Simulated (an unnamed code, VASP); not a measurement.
# One calculation of Ca2CuS2O2, two programs

```
CELL_PARAMETERS angstrom
3.78365 0.00000 0.00000
0.00000 3.78365 0.00000
0.00000 0.00000 7.58736
ATOMIC_POSITIONS crystal
Cu 0.00000 0.00000 0.50000
Ca 0.50000 0.50000 0.29189
Ca 0.50000 0.50000 0.70811
S 0.00000 0.00000 0.13831
S 0.00000 0.00000 0.86169
O 0.50000 0.00000 0.50000
O 0.00000 0.50000 0.50000
```

Change from the starting cell: volume scaled by 0.94.

Alike in both runs: task single point; functional PBE; k mesh 7 × 7 × 4; occupations fermi-dirac, width 0.05 eV; no spin polarisation.

```csv
,VASP,unnamed code
version,VASP 6.6.1,unnamed code
potentials or method,"VASP PAW PBE potentials, release 64 (Cu, Ca_sv, S, O)",unnamed-code PAW
plane-wave cutoff (eV),520,420
valence electrons in the cell,55,63
```

The unnamed code gave:

- gap on the k mesh at the Fermi level (eV): none
- pressure (GPa): 6.3
- largest component of the traceless stress (GPa): 0.48
- rms of the force components (eV/Å): 0.129

Problem. What did VASP give for the same quantities?

Solution. gap on the k mesh at the Fermi level (eV): none; pressure (GPa): 6.6; largest component of the traceless stress (GPa): 0.97; rms of the force components (eV/Å): 0.093.

Atom by atom the forces differ by 0.041 eV/Å (rms over components). A gap of «none» marks a metal or a gap that the smearing closes. The two sets of potentials don't hold the same shells in valence.

Caveats: an odd number of electrons without spin polarisation forces a metal; a magnetic or distorted state may lie lower; the run has no spin polarisation; semilocal functionals often make such compounds metallic where correlation or magnetic order opens a gap, which also shifts bond lengths.

Cost of the runs:

- unnamed code: 2.2 s of wall time on 4 threads of an Intel Xeon 6975P-C (Granite Rapids), started by `dft run input.yaml --threads 4 --pin off --max-ram 10240MiB --backend cpu --events-out ev --progress --plain --runs-dir out`.

Each run was timed once on a host shared with other jobs, which can slow it. A run may also have computed things that aren't shown. The unnamed code was a development build. These times show the scale of the cost.
